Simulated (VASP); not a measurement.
# BaZnAsF (P4/nmm) in VASP: single point with PBEsol+D3(BJ)

Aim: the single point of BaZnAsF with PBEsol+D3(BJ).

All numbers are computed with VASP 6.6.1; they aren't measurements. Logs are shortened: lines on timing, memory, paths and dates and some standing lists are left out, and cuts for length are marked.

### 1 The cell of the first run

Symmetry: P4/nmm, No. 129, tetragonal system. Conventional cell: a = 4.146 Å, b = 4.146 Å, c = 9.240 Å, α = 90.00°, β = 90.00°, γ = 90.00°. Within 3.4 Å of Ba (site symmetry 4mm) lie 4 F at 2.58 Å and 4 As at 3.34 Å. Zn (site symmetry -4m2) has 4 As at 2.55 Å and 4 Zn at 2.93 Å within 3.4 Å. As (site symmetry 4mm) has 4 Zn at 2.55 Å and 4 Ba at 3.34 Å within 3.4 Å. F (site symmetry -4m2) has 4 Ba at 2.58 Å and 4 F at 2.93 Å within 3.4 Å.

### 2 Single point, PBEsol+D3(BJ)

Input file INCAR:

```
PREC = Accurate
ENCUT = 700
EDIFF = 1E-6
ISMEAR = 0
SIGMA = 0.01
LREAL = False
LASPH = True
NELM = 120
ALGO = Normal
ISIF = 2
LWAVE = False
LCHARG = False
GGA = PS
IVDW = 12
NBANDS = 54
GGA_COMPAT = False
```

Input file KPOINTS:

```
regular mesh
0
Gamma
  6 6 4
```

Input file POSCAR:

```
BaZnAsF
1.0
    4.1459146127      0.0000000000      0.0000000000
    0.0000000000      4.1459146127      0.0000000000
    0.0000000000      0.0000000000      9.2399334183
Ba Zn As F
2 2 2 2
Direct
    0.0000000000      0.5000000000      0.8336912711
    0.5000000000      0.0000000000      0.1663087289
    0.5000000000      0.5000000000      0.5000000000
    0.0000000000      0.0000000000      0.5000000000
    0.0000000000      0.5000000000      0.3399456823
    0.5000000000      0.0000000000      0.6600543177
    0.5000000000      0.5000000000      0.0000000000
    0.0000000000      0.0000000000      0.0000000000
```

Potentials or basis: VASP PAW PBE potentials, release 64 (Ba_sv, Zn, As_d, F).

On the command line:

```console
> cat potpaw_PBE.64/Ba_sv/POTCAR potpaw_PBE.64/Zn/POTCAR potpaw_PBE.64/As_d/POTCAR potpaw_PBE.64/F/POTCAR > POTCAR
> mpirun -np 1 vasp_std > vasp.out
```

OUTCAR:

```text
PREC = Accurate
   ENCUT = 700
   EDIFF = 1E-6
   ISMEAR = 0
   LREAL = False
   LASPH = True
   NELM = 120
   ISIF = 2
   GGA = PS
   IVDW = 12
 IVDW          = 12

 ion  position               nearest neighbor table
   1  0.000  0.500  0.834-   7 2.58   8 2.58   8 2.58   7 2.58   6 3.34   6 3.34   6 3.34   6 3.34
                             3 3.72   4 3.72   4 3.72   3 3.72   2 4.25   2 4.25   2 4.25   2 4.25
   2  0.500  0.000  0.166-   7 2.58   8 2.58   7 2.58   8 2.58   5 3.34   5 3.34   5 3.34   5 3.34
                             4 3.72   3 3.72   4 3.72   3 3.72   1 4.25   1 4.25   1 4.25   1 4.25
   3  0.500  0.500  0.500-   5 2.55   6 2.55   6 2.55   5 2.55   4 2.93   4 2.93   4 2.93   4 2.93
                             1 3.72   2 3.72   2 3.72   1 3.72
   4  0.000  0.000  0.500-   5 2.55   6 2.55   5 2.55   6 2.55   3 2.93   3 2.93   3 2.93   3 2.93
                             2 3.72   1 3.72   2 3.72   1 3.72
   5  0.000  0.500  0.340-   3 2.55   4 2.55   4 2.55   3 2.55   2 3.34   2 3.34   2 3.34   2 3.34

   6  0.500  0.000  0.660-   3 2.55   4 2.55   3 2.55   4 2.55   1 3.34   1 3.34   1 3.34   1 3.34

   7  0.500  0.500  0.000-   1 2.58   2 2.58   2 2.58   1 2.58
   8  0.000  0.000  0.000-   1 2.58   2 2.58   1 2.58   2 2.58

  LATTYP: Found a simple tetragonal cell.
 ALAT       =     4.1459146127
 C/A-ratio  =     2.2286839652

  Lattice vectors:

 A1 = (   4.1459146127,   0.0000000000,   0.0000000000)
 A2 = (   0.0000000000,   4.1459146127,   0.0000000000)
 A3 = (   0.0000000000,   0.0000000000,   9.2399334183)

Analysis of symmetry for initial positions (statically):
=====================================================================
 Subroutine PRICEL returns:
 Original cell was already a primitive cell.

 Routine SETGRP: Setting up the symmetry group for a
 simple tetragonal supercell.

 Subroutine GETGRP returns: Found 16 space group operations
 (whereof  8 operations were pure point group operations)
 out of a pool of 16 trial point group operations.

The static configuration has the point symmetry D_2d.
 The point group associated with its full space group is D_4h.

Analysis of symmetry for dynamics (positions and initial velocities):
=====================================================================
 Subroutine PRICEL returns:
 Original cell was already a primitive cell.

 Routine SETGRP: Setting up the symmetry group for a
 simple tetragonal supercell.

 Subroutine GETGRP returns: Found 16 space group operations
 (whereof  8 operations were pure point group operations)
 out of a pool of 16 trial point group operations.

The dynamic configuration has the point symmetry D_2d.
 The point group associated with its full space group is D_4h.

 Subroutine INISYM returns: Found 16 space group operations
 (whereof  8 operations are pure point group operations),
 and found     1 'primitive' translations

----------------------------------------------------------------------------------------

                                     Primitive cell

  volume of cell :     158.8216

  direct lattice vectors                    reciprocal lattice vectors
     4.145914613  0.000000000  0.000000000     0.241201301  0.000000000  0.000000000
     0.000000000  4.145914613  0.000000000     0.000000000  0.241201301  0.000000000
     0.000000000  0.000000000  9.239933418     0.000000000  0.000000000  0.108225888

  length of vectors
     4.145914613  4.145914613  9.239933418     0.241201301  0.241201301  0.108225888

  position of ions in fractional coordinates (direct lattice)
     0.000000000  0.500000000  0.833691271
     0.500000000  0.000000000  0.166308729
     0.500000000  0.500000000  0.500000000
     0.000000000  0.000000000  0.500000000
     0.000000000  0.500000000  0.339945682
     0.500000000  0.000000000  0.660054318
     0.500000000  0.500000000  0.000000000
     0.000000000  0.000000000  0.000000000

  ion indices of the primitive-cell ions
   primitive index   ion index
                 1           1
                 2           2
                 3           3
                 4           4
                 5           5
                 6           6
                 7           7
                 8           8

----------------------------------------------------------------------------------------

 KPOINTS: regular mesh

Automatic generation of k-mesh.
 Grid dimensions read from file:
 generate k-points for:    6    6    4

 Generating k-lattice:

  Cartesian coordinates                     Fractional coordinates (reciprocal lattice)
     0.040200217  0.000000000  0.000000000     0.166666667  0.000000000  0.000000000
     0.000000000  0.040200217  0.000000000     0.000000000  0.166666667  0.000000000
     0.000000000  0.000000000  0.027056472     0.000000000  0.000000000  0.250000000

  Length of vectors
     0.040200217  0.040200217  0.027056472

  Shift w.r.t. Gamma in fractional coordinates (k-lattice)
     0.000000000  0.000000000  0.000000000

 Subroutine IBZKPT returns following result:
 ===========================================

 Found     30 irreducible k-points:

 Following reciprocal coordinates:
            Coordinates               Weight
  0.000000  0.000000  0.000000      1.000000
  0.166667  0.000000  0.000000      4.000000
  0.333333  0.000000  0.000000      4.000000
  0.500000  0.000000  0.000000      2.000000
  0.166667  0.166667  0.000000      4.000000
  0.333333  0.166667  0.000000      8.000000
[... 16 lines left out ...]
  0.333333  0.000000  0.500000      4.000000
  0.500000  0.000000  0.500000      2.000000
 [... further k-points ...]
   k-points           NKPTS =     30   k-points in BZ     NKDIM =     30   number of bands    NBANDS=     54
   number of dos      NEDOS =    301   number of ions     NIONS =      8
   total plane-waves  NPLWV = 103680
   dimension x,y,z NGX =    36 NGY =   36 NGZ =   80
   dimension x,y,z NGXF=    72 NGYF=   72 NGZF=  160
   ions per type =               2   2   2   2
   NGX,Y,Z   is equivalent  to a cutoff of  14.44, 14.44, 14.39 a.u.
   NGXF,Y,Z  is equivalent  to a cutoff of  28.87, 28.87, 28.79 a.u.
 SYSTEM =  unknown system
   PREC   = accura    normal or accurate (medium, high low for compatibility)
   ISTART =      0    job   : 0-new  1-cont  2-samecut
   ICHARG =      2    charge: 1-file 2-atom 10-const
   ISPIN  =      1    spin polarized calculation?
   LNONCOLLINEAR =      F non collinear calculations
   LSORBIT =      F    spin-orbit coupling
   LASPH  =      T    aspherical Exc in radial PAW
   ENCUT  =  700.0 eV  51.45 Ry    7.17 a.u.   8.94  8.94 19.93*2*pi/ulx,y,z
   NELM   =    120;   NELMIN=  2; NELMDL= -5     # of ELM steps
   EDIFF  = 0.1E-05   stopping-criterion for ELM
   LREAL  =      F    real-space projection
   EDIFFG = 0.1E-04   stopping-criterion for IOM
   NSW    =      0    number of steps for IOM
   IBRION =     -1    ionic relax: 0-MD 1-quasi-New 2-CG
   NFREE  =      0    steps in history (QN), initial steepest desc. (CG)
   ISIF   =      2    stress and relaxation
   ISYM   =      2    0-nonsym 1-usesym 2-fastsym
   POTIM  = 0.5000    time-step for ionic-motion
   TEBEG  =    0.0;   TEEND  =   0.0 temperature during run
   PSTRESS=    0.0 pullay stress
   NELECT =      88.0000    total number of electrons
   NUPDOWN=      -1.0000    fix difference up-down
   EMIN   =  10.00;   EMAX   =-10.00  energy-range for DOS
   EFERMI =   0.00;   METHOD = LEGACY
   ISMEAR =     0;   SIGMA  =   0.01  broadening in eV -4-tet -1-fermi 0-gaus
   EFERMI_NEDOS =   21; number of points for ismear=-14 and -15
   IALGO  =     38    algorithm
   IMIX   =      4    mixing-type and parameters
     AMIX     =   0.40;   BMIX     =  1.00
     AMIX_MAG =   1.60;   BMIX_MAG =  1.00
  volume/ion in A,a.u.               =      19.85       133.97
  Fermi-wavevector in a.u.,A,eV,Ry     =   1.344619  2.540961 24.599333  1.808000
  Thomas-Fermi vector in A             =   2.472598
   LORBIT       =      0    0 simple, 1 ext, 2 COOP (PROOUT), +10 PAW based schemes
   GGA     = PS    functional components
   LHFCALC =     F    Hartree Fock is set to
   AEXX    =    0.0000 exact exchange contribution
   IVDW    =    12    specifies the selected vdW correction
   LEPSILON=     F    determine dielectric tensor
   LRPA    =     F    only Hartree local field effects (RPA)
 non-spin polarized calculation
 Gauss-broadening in eV      SIGMA  =   0.01
  energy-cutoff  :      700.00
  volume of cell :      158.82
 maximum number of plane-waves:      6760
 NGX is ok and might be reduce to    36
   NGX = 17   NGY = 17   NGZ = 39

 number of electron      88.0000014 magnetization

 Free energy of the ion-electron system (eV)
  ---------------------------------------------------
  ext. energy  EPLUGINS =         0.00000000
  ---------------------------------------------------
  free energy    TOTEN  =       -36.55324956 eV

  energy without entropy =      -36.55324956  energy(sigma->0) =      -36.55324956

 E-fermi :   3.0338     XC(G=0): -10.4107

 val. band max:        2.9888191228   @ k =   0.0000   0.0000   0.0000
 cond. band min:       3.1963636237   @ k =   0.0000   0.0000   0.0000
 fundamental gap:      0.2075445008
 Fermi energy:         3.0338175624

 k-point     1 :       0.0000    0.0000    0.0000
  band No.  band energies     occupation
      1     -31.6717      2.00000
      2     -31.6714      2.00000
      3     -31.6691      2.00000
      4     -31.6691      2.00000
      5     -31.6685      2.00000
      6     -31.6685      2.00000
[... 46 lines left out ...]
     53       8.2152      0.00000
     54       8.2154      0.00000

 k-point     2 :       0.1667    0.0000    0.0000
  band No.  band energies     occupation
      1     -31.6715      2.00000
      2     -31.6712      2.00000
      3     -31.6692      2.00000
      4     -31.6691      2.00000
      5     -31.6686      2.00000
      6     -31.6686      2.00000
[... 46 lines left out ...]
     53       7.8947      0.00000
     54       7.9985      0.00000
[... 1195 lines left out ...]
     53       8.1710      0.00000
     54       8.2398      0.00000

 k-point    24 :       0.5000    0.0000    0.5000
  band No.  band energies     occupation
      1     -31.6709      2.00000
      2     -31.6709      2.00000
      3     -31.6691      2.00000
      4     -31.6691      2.00000
      5     -31.6688      2.00000
      6     -31.6688      2.00000
[... 46 lines left out ...]
     53       8.4095      0.00000
     54       8.4095      0.00000

 [... further k-points ...]

------------------------ aborting loop because EDIFF is reached ----------------------------------------

 Edisp (eV)   -2.41989

 E8    (eV) :    -1.6948

  FORCE on cell =-STRESS in cart. coord.  units (eV):
  Direction    XX          YY          ZZ          XY          YZ          ZX
  --------------------------------------------------------------------------------------
  -------------------------------------------------------------------------------------
  Total       1.03821     1.03821     1.04002     0.00000     0.00000     0.00000
  in kB      10.47333    10.47333    10.49162     0.00000     0.00000     0.00000
  external pressure =       10.48 kB  Pullay stress =        0.00 kB

 VOLUME and BASIS-vectors are now :
 -----------------------------------------------------------------------------
  energy-cutoff  :      700.00
  volume of cell :      158.82
      direct lattice vectors                 reciprocal lattice vectors
     4.145914613  0.000000000  0.000000000     0.241201301  0.000000000  0.000000000
     0.000000000  4.145914613  0.000000000     0.000000000  0.241201301  0.000000000
     0.000000000  0.000000000  9.239933418     0.000000000  0.000000000  0.108225888

 POSITION                                       TOTAL-FORCE (eV/Angst)
 -----------------------------------------------------------------------------------
      0.00000      2.07296      7.70325        -0.000000      0.000000     -0.153156
      2.07296      0.00000      1.53668        -0.000000      0.000000      0.153156
      2.07296      2.07296      4.61997        -0.000000      0.000000      0.000000
      0.00000      0.00000      4.61997         0.000000      0.000000      0.000000
      0.00000      2.07296      3.14108         0.000000      0.000000      0.027018
      2.07296      0.00000      6.09886         0.000000      0.000000     -0.027018
      2.07296      2.07296      0.00000         0.000000      0.000000      0.000000
      0.00000      0.00000      0.00000         0.000000     -0.000000      0.000000
 -----------------------------------------------------------------------------------
    total drift:                                0.000000      0.000000      0.000000

  FREE ENERGIE OF THE ION-ELECTRON SYSTEM (eV)
  ---------------------------------------------------
  free  energy   TOTEN  =       -38.9731427321 eV

  energy  without entropy=      -38.9731427321  energy(sigma->0) =      -38.97314273
```

Run time: 3.9 min. Hardware: 1 thread of Intel Xeon Platinum 8488C (Sapphire Rapids), shared host; peak memory 0.55 GiB.

Results:

```
Free energy                : -38.9731 eV
Pressure                   : 1.0 GPa
Largest force              : 0.153 eV/Å
Band gap on the k mesh     : 0.21 eV
Dispersion energy per atom : -0.302 eV
```

Forces on the atoms (eV/Å):
```
Ba   0.000  0.000 -0.153
Ba   0.000  0.000  0.153
Zn   0.000  0.000  0.000
Zn   0.000  0.000  0.000
As   0.000  0.000  0.027
As   0.000  0.000 -0.027
F    0.000  0.000  0.000
F    0.000  0.000  0.000
```

Levels at points of the mesh, in eV from the valence-band top:
```
           k point  band 41  band 42  band 43  band 44  band 45  band 46  band 47  band 48
(0.00, 0.00, 0.00)    -2.27    -0.75     0.00     0.00     0.21     1.49     2.16     2.17
(0.50, 0.00, 0.00)    -1.25    -1.25    -1.02    -1.02     1.91     1.91     2.69     2.69
(0.50, 0.50, 0.00)    -2.78    -2.78    -2.61    -2.61     2.28     2.28     3.01     3.01
(0.00, 0.00, 0.50)    -2.27    -1.07    -0.01    -0.01     0.36     1.57     1.58     2.83
(0.50, 0.00, 0.50)    -1.20    -1.20    -1.01    -1.01     2.01     2.01     2.70     2.70
(0.50, 0.50, 0.50)    -2.69    -2.69    -2.68    -2.68     2.49     2.49     3.09     3.09
```

Caveat: semilocal functionals underestimate gaps, and a narrow one can read as zero; the PAW data sets were made with another functional, which shifts forces and pressure a little; spin-orbit coupling is left out, which moves the levels of the heavy elements. A k mesh can miss the band edges.
